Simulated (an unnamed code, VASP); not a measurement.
# Ge3N4: VASP beside the unnamed code, part 2 of 2

One calculation is typed for both programs; each brings its own data sets. How far apart do they land? The cell is taken from a series of runs on this material, whose earlier steps may have relaxed, scaled, displaced or heated it; both programs get it as it stands.

VASP 6.6.1 and the unnamed code.

So far: The starting structure; VASP: dielectric response, PBEsol.

### Step 3. The unnamed code: dielectric response, PBEsol

Level of this step: the unnamed code beside VASP: Kohn-Sham DFT, plane waves, PBEsol (unnamed code).

The unnamed code runs on its default PAW (the set named soft_2) files.

The same cell, functional and mesh now go to the unnamed code, which takes its cutoff from its data sets.

input.yaml

```yaml
crystal:
  lattice:
    - [-3.4326, 3.4326, 3.4326]
    - [3.4326, -3.4326, 3.4326]
    - [3.4326, 3.4326, -3.4326]
  atoms:
    - { symbol: Ge, position: [0.25, 0.125, 0.875] }
    - { symbol: Ge, position: [0.875, 0.25, 0.125] }
    - { symbol: Ge, position: [0.75, 0.375, 0.625] }
    - { symbol: Ge, position: [0.625, 0.75, 0.375] }
    - { symbol: Ge, position: [0.125, 0.875, 0.25] }
    - { symbol: Ge, position: [0.375, 0.625, 0.75] }
    - { symbol: "N", position: [0.5552, 0.5552, 0.5552] }
    - { symbol: "N", position: [0.4448, 0.5, 0.0] }
    - { symbol: "N", position: [0.5, 0.0, 0.9448] }
    - { symbol: "N", position: [0.0, 0.4448, 0.5] }
    - { symbol: "N", position: [0.9448, 0.5, 0.0] }
    - { symbol: "N", position: [0.0552, 0.0552, 0.0552] }
    - { symbol: "N", position: [0.0, 0.9448, 0.5] }
    - { symbol: "N", position: [0.5, 0.0, 0.4448] }
kpoints:
  mp_grid: { grid: [4, 4, 4] }
hamiltonian:
  xc: pbesol
scf:
  occupations: { method: fixed }
dielectric: {}
```

Started as:

```
dft run input.yaml --threads 3 --pin off --max-ram 92160MiB --backend cuda --events-out ev --progress --plain --runs-dir out --devices 1 --max-vram 13GiB
```

Numbers of over 12 decimals in the logs are rounded to 6 here.

The program printed:

```text
GPUs: using 1 of 1 available (devices: 1).
Engine: dft, x86_64-unknown-linux-gnu
Pseudopotentials: kind: paw
Pseudopotential: Ge, paw, valence charge 14, recommended cutoff 420 eV (normal), Ge.paw
Pseudopotential: N, paw, valence charge 5, recommended cutoff 420 eV (normal), N.paw
Functional definition: PBEsol
  exchange = pbesol_x
  correlation = pbesol_c
device memory: the entry about to start is reckoned to put 3.9 GiB on a device that reports 50.1 GiB free (of which the cap on the GPU budget leaves the run 13.0 GiB)
GPU FFT provider: cuFFT
GPU libraries: cuBLAS 13.8.2, cuFFT 12.4.0, cuSOLVER 12.3.4
Crystal: 14 atoms, lattice volume = 161.782 Å³
Basis set: ecut = 420 eV, 3103 PW (Γ), exchange–correlation on 80×80×80 points (8 copies of the dense FFT grid, shifted against one another)
Bands: 76, of which v1, the nominal top of the filled ones, is band 62 counted from 1 (61 counted from 0)
Symmetry: 24 space group operations
k-points: 18 of 64 (irreducible under 4 space group operations, time reversal used)
Non-local potential: Ge, projectors of the file, l = 0: 2, l = 1: 2, l = 2: 3, l = 3: 1
Non-local potential: N, projectors of the file, l = 0: 2, l = 1: 2, l = 2: 1
PAW form: soft (Blöchl's): semilocal exchange-correlation on the pseudo side does not see the compensation charge
PAW frozen core: Ge, regenerated for the run's functional, and the local potential with it (the file was generated under x = pbe(κ = 0.804, μ = 0.219515), c = pbe(β = 0.066725))
PAW frozen core: N, regenerated for the run's functional, and the local potential with it (the file was generated under x = pbe(κ = 0.804, μ = 0.219515), c = pbe(β = 0.066725))
PAW one-centre angular grid: Ge, 590 points (default); XC on 64 Gauss nodes
PAW one-centre angular grid: N, 110 points (default); XC on 64 Gauss nodes
Initial density: superposition of atomic densities (neutral atoms: chi_scale 0, normalization atom), corrected by the library's trained network
Initial wavefunctions: pseudopotential atomic-orbital guess
GPU buffer pool allocated for 64000 grid points (all kernels)
GPU transforms: local potential and band sums: pruned to the plane-wave sphere, on 40×40×40
Functional: x = pbesol(κ = 0.804, μ = 0.123457), c = pbesol(β = 0.046)
SCF iter   1: F=—  HF=-28550.266102 eV  |F-HF|=—  |Δ(HF+E_count)|=         —  Δρ=1.10e-2  dr2=1.89e-1  ethr=1.77e-3  ⟨swp⟩=5.0  Hψ=4512  notcnv=0  defer=203
preconditioner: auto → Resta (q_TF=auto, 2.610 Å⁻¹)  ε∞=3.4  [insulator: Δε(μ)=1.527 eV  Ē_g=21.136 eV  n_scr=54 (ndim 8)  ℏωp=32.5 eV  f_vac=0.001  ε∞_Penn≈3.4]
SCF iter   2: F=—  HF=-28550.205582 eV  |F-HF|=—  |Δ(HF+E_count)|=   6.05e-2  Δρ=1.54e-3  dr2=3.32e-3  ethr=1.53e-4  ⟨swp⟩=2.0  Hψ=2024  notcnv=0  defer=208
SCF iter   3: F=—  HF=-28550.205115 eV  |F-HF|=—  |Δ(HF+E_count)|=   4.67e-4  Δρ=7.81e-4  dr2=8.08e-4  ethr=2.68e-6  ⟨swp⟩=2.0  Hψ=2379  notcnv=0  defer=208
SCF iter   4: F=—  HF=-28550.205312 eV  |F-HF|=—  |Δ(HF+E_count)|=   1.98e-4  Δρ=3.14e-4  dr2=1.40e-4  ethr=6.52e-7  ⟨swp⟩=2.6  Hψ=2381  notcnv=0  defer=166
SCF iter   5: F=—  HF=-28550.205005 eV  |F-HF|=—  |Δ(HF+E_count)|=   3.07e-4  Δρ=5.56e-5  dr2=4.35e-6  ethr=1.13e-7  ⟨swp⟩=3.0  Hψ=2449  notcnv=0  defer=149
SCF iter   6: F=—  HF=-28550.205081 eV  |F-HF|=—  |Δ(HF+E_count)|=   7.57e-5  Δρ=9.58e-6  dr2=1.07e-7  ethr=3.50e-9  ⟨swp⟩=3.0  Hψ=2335  notcnv=0  defer=149
SCF iter   7: F=—  HF=-28550.205081 eV  |F-HF|=—  |Δ(HF+E_count)|=   2.44e-8  Δρ=1.36e-6  dr2=2.05e-9  ethr=8.63e-11  ⟨swp⟩=2.0  Hψ=2335  notcnv=0  defer=149
SCF iter   8: F=-28550.205081 eV  HF=-28550.205081 eV  |F-HF|=5.09e-11  |Δ(HF+E_count)|=   4.01e-9  Δρ=2.02e-7  dr2=6.00e-11  ethr=1.00e-12  ⟨swp⟩=9.2  Hψ=5079  notcnv=0
SCF 1 converged in 8 iterations: F = -28550.205081 eV  dr2 = 6.00e-11
  greatest PAW one-centre occupation: 0.999 electrons in one spin orbital (limit 2), on the Ge atom at site 4 (counted from 0), in its partial waves of l = 2
the response reads at least the filled bands of the reference SCF and the lowest empty band at each k-point, and that SCF's band table does not vouch for those bands. The notice of the band table in this run's record says why
device memory: the entry about to start is reckoned to put 0.1 GiB (of the 0.1 GiB reckoned in all, the device holds 0.1 GiB already) on a device that reports 45.9 GiB free (of which the cap on the GPU budget leaves the run 12.9 GiB)
device memory: the entry about to start is reckoned to put 2.4 GiB (of the 2.5 GiB reckoned in all, the device holds 0.1 GiB already) on a device that reports 45.8 GiB free (of which the cap on the GPU budget leaves the run 12.9 GiB)
DFPT response loops at Γ: preconditioner auto → Resta (q_TF=auto, 2.610 Å⁻¹)  ε∞=6.1 (no band partly filled); β = 1.00, the filter's whole step (`scf.mixing.beta` (0.50) is not read by the response loops at its default; to damp them type it under 1.00, their step now; it binds the ground state too); Broyden in place of MSR1
── the response to a field inside a basis, on 8×8×8 k-points: an SCF that follows is theirs, and a resumed run solves both again ──
device memory: the entry about to start is reckoned to put 0.6 GiB on a device that reports 44.7 GiB free (of which the cap on the GPU budget leaves the run 12.9 GiB)
GPU FFT provider: cuFFT
GPU libraries: cuBLAS 13.8.2, cuFFT 12.4.0, cuSOLVER 12.3.4
Bands: 63, of which v1, the nominal top of the filled ones, is band 62 counted from 1 (61 counted from 0)
k-points: 26 of 512 (time reversal used)
Initial density: handed on by an earlier stage of this run
Initial wavefunctions: pseudopotential atomic-orbital guess (no wavefunctions were taken with the density)
GPU buffer pool allocated for 64000 grid points (all kernels)
GPU transforms: band sums: pruned to the plane-wave sphere, on 40×40×40
Eigensolver: Dense (26 Hₖ)
SCF iter   1: F=—  HF=-28549.051428 eV  |F-HF|=—  |Δ(HF+E_count)|=         —  Δρ=9.36e-4  dr2=4.73e-4  ethr=1.00e-1
preconditioner: auto → Resta (q_TF=auto, 2.610 Å⁻¹)  ε∞=3.9  [insulator: Δε(μ)=1.829 eV  Ē_g=18.977 eV  n_scr=54 (ndim 8)  ℏωp=32.5 eV  f_vac=0.001  ε∞_Penn≈3.9]
SCF iter   2: F=—  HF=-28549.051111 eV  |F-HF|=—  |Δ(HF+E_count)|=   3.16e-4  Δρ=4.70e-4  dr2=8.90e-5  ethr=3.82e-7
SCF iter   3: F=—  HF=-28549.051148 eV  |F-HF|=—  |Δ(HF+E_count)|=   3.68e-5  Δρ=2.18e-4  dr2=2.16e-5  ethr=7.18e-8
SCF iter   4: F=—  HF=-28549.051157 eV  |F-HF|=—  |Δ(HF+E_count)|=   8.90e-6  Δρ=1.95e-5  dr2=5.87e-7  ethr=1.74e-8
SCF iter   5: F=—  HF=-28549.051157 eV  |F-HF|=—  |Δ(HF+E_count)|=   1.96e-7  Δρ=7.42e-6  dr2=1.13e-7  ethr=4.73e-10
SCF iter   6: F=-28549.051157 eV  HF=-28549.051157 eV  |F-HF|=8.22e-10  |Δ(HF+E_count)|=   1.71e-8  Δρ=1.30e-6  dr2=1.50e-9  ethr=9.15e-11
SCF 1 converged in 6 iterations: F = -28549.051157 eV  dr2 = 1.50e-9
device memory: the entry about to start is reckoned to put 0.1 GiB (of the 0.2 GiB reckoned in all, the device holds 0.2 GiB already) on a device that reports 42.7 GiB free (of which the cap on the GPU budget leaves the run 12.8 GiB)
device memory: the entry about to start is reckoned to put 3.0 GiB on a device that reports 42.7 GiB free (of which the cap on the GPU budget leaves the run 12.7 GiB)
DFPT response loops at Γ: preconditioner auto → Resta (q_TF=auto, 2.610 Å⁻¹)  ε∞=5.7 (no band partly filled); β = 1.00, the filter's whole step (`scf.mixing.beta` (0.50) is not read by the response loops at its default; to damp them type it under 1.00, their step now; it binds the ground state too); Broyden in place of MSR1
SCF converged after 8 iterations
Free energy (F): -28550.205081 eV
Harris-Foulkes:  -28550.205081 eV  (|F-HF|=5.09e-11)
Internal energy: -28550.205081 eV  (E = F + TS)
E sigma→0 (E₀):  -28550.205081 eV
Fermi energy:    9.875896 eV
--- Per-component energies (eV) ---
  E_band       = -683.916980
  E_kinetic    = 1716.431180
  E_local      = -15101.966840  (includes V_loc(G=0)·N_el)
  E_nonlocal   = 2916.680704
  E_hartree    = 6428.636133
  E_xc         = -920.858359
  E_vxc        = -991.171193  (∫ρ·V_xc dr)
  E_paw        = -12883.924255  (= ΣΔE_a)
  E_vpaw       = -2081.165013  (= ΣTr[D̂ρ^β])
  E_aug_tail   = 0.001756  (compensation charges beyond the density's cutoff)
  E_ewald      = -10710.937807
  E_core_change = 5.732408  (= ΣΔE_core)
  E_smearing   = -0.000000  (= −TS)
  E_closure    = -0.000000  (closes the sum)
  Σ components = -28550.205081   (vs F -28550.205081, Δ=0.00e0)
--- Band table (eV; the first three rows and the last of 18) ---
  k-point 0: bands = [... 58 lower, 9.8065, 9.8065, 9.8065, 9.8437, 11.4696, 12.8111, 12.8111, 12.8111, ... 10 higher]
  k-point 1: bands = [... 58 lower, 8.9896, 9.4707, 9.8256, 9.8465, 12.6278, 13.0302, 13.1668, 13.5551, ... 10 higher]
  k-point 2: bands = [... 58 lower, 8.8595, 8.8595, 9.8759, 9.8759, 13.5613, 13.5613, 14.2504, 14.2504, ... 10 higher]
  k-point 17: bands = [... 58 lower, 8.3647, 8.3647, 8.7214, 8.7214, 14.8943, 14.8943, 14.8943, 14.8943, ... 10 higher]
--- Dielectric response (ions clamped): 3 representative field directions + reference, inside a basis on a mesh of 512 k-points (Σ response iterations 15) ---
  ε∞ (high-frequency dielectric tensor):
        5.969697    -0.000000     0.000000
       -0.000000     5.969697     0.000000
        0.000000     0.000000     5.969697
  Born effective charges Z* (e; rows j = field, columns β = displacement):
    site 0:
         3.58907   -0.00000    0.00000
         0.00000    3.39879   -0.06883
         0.00000    0.06883    3.39879
    site 1:
         3.39879   -0.00000    0.06883
         0.00000    3.58907    0.00000
        -0.06883    0.00000    3.39879
    site 2:
         3.58907   -0.00000    0.00000
         0.00000    3.39879    0.06883
         0.00000   -0.06883    3.39879
    site 3:
         3.39879   -0.00000   -0.06883
         0.00000    3.58907    0.00000
         0.06883    0.00000    3.39879
    site 4:
         3.39879   -0.06883    0.00000
         0.06883    3.39879    0.00000
         0.00000    0.00000    3.58907
    site 5:
         3.39879    0.06883    0.00000
        -0.06883    3.39879    0.00000
         0.00000    0.00000    3.58907
    site 6:
        -2.59666    0.45935    0.51908
         0.51908   -2.59666    0.45935
         0.45935    0.51908   -2.59666
    site 7:
[...]
site 8:
[...]
site 9:
[...]
site 10:
[...]
site 11:
[...]
0.45935   -2.59666    0.51908
         0.51908    0.45935   -2.59666
    site 12:
        -2.59666   -0.45935    0.51908
        -0.51908   -2.59666   -0.45935
         0.45935   -0.51908   -2.59666
    site 13:
        -2.59666    0.51908   -0.45935
         0.45935   -2.59666   -0.51908
        -0.51908   -0.45935   -2.59666
  Z* charge neutrality: 2.261e-2 e pre-enforcement
  solved inside a basis spanned on kpoints, on 8×8×8 k-points, taken by the longest dipole's decay: ε∞ is read to err by 4.2e-2, Z* by 9.2e-2 e (field_mesh: kpoints solves on kpoints); Z* is corrected for what the basis lacks
```

Elapsed: 48 s, on 1 × NVIDIA H100 80GB HBM3 (shared by up to 6 runs) with 3 threads of AMD EPYC 7R13 (Zen 3), shared host; peak memory 2.3 GiB.

### Step 4. Side by side

Known differences besides the potentials themselves: fixed occupations in the unnamed code, narrow Gaussian smearing in VASP; VASP's response is taken on the typed mesh, the unnamed code refines its own for the field response alone; the cutoff is 420 eV in the unnamed code and 520 eV in VASP; the unnamed code makes its cores anew for this functional, VASP keeps those of its PBE data sets. Total energies have different zeros and are not compared.

Compared:

```
                                     quantity  unnamed  VASP  difference
                                        ε∞ xx    5.97   6.04     -1.09 %
                                        ε∞ yy    5.97   6.04     -1.09 %
                                        ε∞ zz    5.97   6.04     -1.09 %
Born charge of Ge1 (mean of the diagonal) (e)    3.46   3.45       +0.01
 Born charge of N7 (mean of the diagonal) (e)   -2.60  -2.59       -0.01
```

### Step 5. Results

```json
{
 "difference in ε∞ xx (dielectric response, PBEsol)": "-1.1 %"
}
```

What this shows: The difference in ε∞ xx is -1.1 % (dielectric response, PBEsol), within the 5 % picked in this series as the mark of a large difference. Such differences can come from data sets, numerical settings and the points named under the comparisons, not from the functional's error against experiment.

[Lines on the potential files, build, host, timing and source positions are cut from VASP's logs without a mark.]

[Logs are printed without paths, hosts, clocks, repeated set-up lines and the standing remarks that a program may print on its own settings, such as how far it seeks lower states.]

[Hosts, paths, dates, database ids (printed as entryN), source tags and the programs' standing remarks are cut or masked in the printed files.]

[VASP runs that did not converge can be left out without a line of their own.]
